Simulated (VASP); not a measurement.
# MoPt (P-6m2) in VASP: further runs, part 2 of 2

VASP 6.6.1.

### Step 4. Single point, PBEsol

This run uses another cell than the first one, of 15.19 Å³/atom, 1.015 times its volume.

Input file INCAR:

```
  ALGO = Normal
  EDIFF = 1E-6
  ENCUT = 500
  GGA = PS
  GGA_COMPAT = F
  ISIF = 2
  ISMEAR = -1
  LASPH = T
  LCHARG = F
  LREAL = F
  LWAVE = F
  NBANDS = 19
  NELM = 120
  PREC = Accurate
  SIGMA = 0.05
```

Input file KPOINTS:

```
k-points
0
Gamma
  8 8 5
```

Input file POSCAR:

```
MoPt
1.0
    2.7783381378      0.0000000000      0.0000000000
   -1.3891690689      2.4061114077      0.0000000000
    0.0000000000      0.0000000000      4.5446601503
Mo Pt
1 1
Direct
    0.6666666667      0.3333333333      0.0000000000
    0.3333333333      0.6666666667      0.5000000000
```

Potentials or basis: VASP PAW PBE potentials, release 64 (Mo_sv, Pt).

Launch:

```sh
cat potpaw_PBE.64/Mo_sv/POTCAR potpaw_PBE.64/Pt/POTCAR > POTCAR
mpirun -np 1 vasp_std > vasp.out
```

OUTCAR:

```text
EDIFF = 1E-6
   ENCUT = 500
   GGA = PS
   ISIF = 2
   ISMEAR = -1
   LASPH = T
   LREAL = F
   NELM = 120
   PREC = Accurate

 ion  position               nearest neighbor table
   1  0.667  0.333  0.000-   2 2.78   2 2.78   2 2.78   2 2.78   2 2.78   2 2.78
   2  0.333  0.667  0.500-   1 2.78   1 2.78   1 2.78   1 2.78   1 2.78   1 2.78

  LATTYP: Found a hexagonal cell.
 ALAT       =     2.7783381378
 C/A-ratio  =     1.6357476754

  Lattice vectors:

 A1 = (   2.7783381378,   0.0000000000,   0.0000000000)
 A2 = (  -1.3891690689,   2.4061114077,   0.0000000000)
 A3 = (   0.0000000000,   0.0000000000,   4.5446601503)

Analysis of symmetry for initial positions (statically):
=====================================================================
 Subroutine PRICEL returns:
 Original cell was already a primitive cell.

 Routine SETGRP: Setting up the symmetry group for a
 hexagonal supercell.

 Subroutine GETGRP returns: Found 12 space group operations
 (whereof 12 operations were pure point group operations)
 out of a pool of 24 trial point group operations.

The static configuration has the point symmetry D_3h.

Analysis of symmetry for dynamics (positions and initial velocities):
=====================================================================
 Subroutine PRICEL returns:
 Original cell was already a primitive cell.

 Routine SETGRP: Setting up the symmetry group for a
 hexagonal supercell.

 Subroutine GETGRP returns: Found 12 space group operations
 (whereof 12 operations were pure point group operations)
 out of a pool of 24 trial point group operations.

The dynamic configuration has the point symmetry D_3h.
[... 102 lines left out ...]
   NSW    =      0    number of steps for IOM
   IBRION =     -1    ionic relax: 0-MD 1-quasi-New 2-CG
   NFREE  =      0    steps in history (QN), initial steepest desc. (CG)
   ISIF   =      2    stress and relaxation
   ISYM   =      2    0-nonsym 1-usesym 2-fastsym
   POTIM  = 0.5000    time-step for ionic-motion
   TEBEG  =    0.0;   TEEND  =   0.0 temperature during run
   PSTRESS=    0.0 pullay stress
   NELECT =      24.0000    total number of electrons
   NUPDOWN=      -1.0000    fix difference up-down
   EMIN   =  10.00;   EMAX   =-10.00  energy-range for DOS
   EFERMI =   0.00;   METHOD = LEGACY
   ISMEAR =    -1;   SIGMA  =   0.05  broadening in eV -4-tet -1-fermi 0-gaus
   EFERMI_NEDOS =   21; number of points for ismear=-14 and -15
   IALGO  =     38    algorithm
   IMIX   =      4    mixing-type and parameters
     AMIX     =   0.40;   BMIX     =  1.00
     AMIX_MAG =   1.60;   BMIX_MAG =  1.00
  volume/ion in A,a.u.               =      15.19       102.51
  Fermi-wavevector in a.u.,A,eV,Ry     =   1.513368  2.859851 31.161181  2.290282
  Thomas-Fermi vector in A             =   2.623168
   LORBIT       =      0    0 simple, 1 ext, 2 COOP (PROOUT), +10 PAW based schemes
   GGA     = PS    functional components
   LHFCALC =     F    Hartree Fock is set to
   AEXX    =    0.0000 exact exchange contribution
   IVDW    =     0    specifies the selected vdW correction
   LEPSILON=     F    determine dielectric tensor
   LRPA    =     F    only Hartree local field effects (RPA)
 non-spin polarized calculation
  energy-cutoff  :      500.00
  volume of cell :       30.38
 maximum number of plane-waves:       783
   NGX = 11   NGY = 11   NGZ = 17

 number of electron      24.0000003 magnetization

 Free energy of the ion-electron system (eV)
  ---------------------------------------------------
  ext. energy  EPLUGINS =         0.00000000
  ---------------------------------------------------
  free energy    TOTEN  =       -19.10998093 eV

  energy without entropy =      -19.09306632  energy(sigma->0) =      -19.10152362

 E-fermi :  12.2369     XC(G=0): -13.6405

 val. band max:       12.2280262288   @ k =   0.0000   0.0000   0.0000
 cond. band min:      12.2561242146   @ k =   0.3750   0.0000   0.4000
 fundamental gap:      0.0280979858
 Fermi energy:        12.2368518294

 k-point     1 :       0.0000    0.0000    0.0000
  band No.  band energies     occupation
      1     -48.8253      2.00000
      2     -23.0886      2.00000
      3     -22.2174      2.00000
      4     -22.2174      2.00000
      5       2.5974      2.00000
      6       5.6382      2.00000
[... 505 lines left out ...]
      6       6.0392      2.00000
[... 11 lines left out ...]
     18      24.7062      0.00000
     19      26.5675      0.00000

 [... further k-points ...]
[... 5 lines left out ...]
  --------------------------------------------------------------------------------------
  -------------------------------------------------------------------------------------
  Total       -0.7923929     -0.7923929     -0.7892181      0.0000000     -0.0000000      0.0000000
  in kB      -41.7877452    -41.7877452    -41.6203186      0.0000000     -0.0000000      0.0000000
  external PRESSURE =     -41.7319363 kB  Pullay stress =       0.0000000 kB

 VOLUME and BASIS-vectors are now :
 -----------------------------------------------------------------------------
  energy-cutoff  :      500.00
  volume of cell :       30.38
      direct lattice vectors                 reciprocal lattice vectors
     2.778338138  0.000000000  0.000000000     0.359927392  0.207804177  0.000000000
    -1.389169069  2.406111408  0.000000000     0.000000000  0.415608353  0.000000000
     0.000000000  0.000000000  4.544660150     0.000000000  0.000000000  0.220038455

 POSITION                                       TOTAL-FORCE (eV/Angst)
 -----------------------------------------------------------------------------------
      1.38917      0.80204      0.00000         0.000000      0.000000      0.000000
     -0.00000      1.60407      2.27233        -0.000000     -0.000000      0.000000
 -----------------------------------------------------------------------------------
    total drift:                               -0.000000      0.000000      0.000000

  FREE ENERGIE OF THE ION-ELECTRON SYSTEM (eV)
  ---------------------------------------------------
  free  energy   TOTEN  =       -19.1099809268 eV

  energy  without entropy=      -19.0930663178  energy(sigma->0) =      -19.10152362
```

OSZICAR:

```text
N       E                     dE             d eps       ncg     rms          rms(c)
DAV:   1     0.185653444112E+03    0.18565E+03   -0.14298E+04  1140   0.125E+03
DAV:   2    -0.167127421588E+02   -0.20237E+03   -0.19747E+03  1279   0.353E+02
DAV:   3    -0.207339300973E+02   -0.40212E+01   -0.39945E+01  1307   0.499E+01
DAV:   4    -0.207535642208E+02   -0.19634E-01   -0.19631E-01  1260   0.369E+00
DAV:   5    -0.207537473654E+02   -0.18314E-03   -0.18314E-03  1263   0.364E-01    0.192E+01
DAV:   6    -0.199764991454E+02    0.77725E+00   -0.11484E+01  1246   0.200E+01    0.122E+01
DAV:   7    -0.193604424860E+02    0.61606E+00   -0.71318E+00  1194   0.145E+01    0.405E+00
DAV:   8    -0.191180702623E+02    0.24237E+00   -0.11929E+00  1191   0.581E+00    0.140E+00
DAV:   9    -0.191102408283E+02    0.78294E-02   -0.25074E-02  1278   0.130E+00    0.147E-01
DAV:  10    -0.191100355748E+02    0.20525E-03   -0.43639E-04  1236   0.162E-01    0.867E-02
DAV:  11    -0.191099810844E+02    0.54490E-04   -0.20268E-04  1254   0.973E-02    0.160E-02
DAV:  12    -0.191099809268E+02    0.15765E-06   -0.37803E-06  1223   0.157E-02
   1 F= -.19109981E+02 E0= -.19101524E+02  d E =-.169146E-01
```

Wall time 7.4 s (1 thread of AMD EPYC 9R45 (Zen 5), shared host); peak memory 0.12 GiB.

What came out:

| Item | Value |
| --- | --- |
| Free energy | -19.1100 eV |
| Pressure | -4.2 GPa |
| Band gap on the k mesh | zero (band 12 reaches 13.04 eV, above the bottom of band 13 at 10.98 eV) |

Caveat: the PAW data sets were made with another functional, which shifts forces and pressure a little; spin-orbit coupling is left out, which moves the levels of the heavy elements.

### Step 5. Overview

```tsv
cell	gap on the mesh (eV)	pressure (GPa)
a = 2.765, b = 2.765, c = 4.522 Å, angles 90.0, 90.0, 120.0°, 2 atoms	none	0.1
a = 2.751, b = 2.751, c = 4.499 Å, angles 90.0, 90.0, 120.0°, 2 atoms	none	4.7
a = 2.778, b = 2.778, c = 4.545 Å, angles 90.0, 90.0, 120.0°, 2 atoms	none	-4.2
```

Alike in all rows: task single point; level PBEsol; potentials or basis VASP PAW PBE potentials, release 64 (Mo_sv, Pt); no spin polarisation; k mesh 8 × 8 × 5; cutoff (eV) 500; smearing fermi-dirac 0.05 eV.

Caveats: the PAW data sets were made with another functional, which shifts forces and pressure a little; spin-orbit coupling is left out, which moves the levels of the heavy elements.

Absolute energies hang on the potentials; compare differences alone.
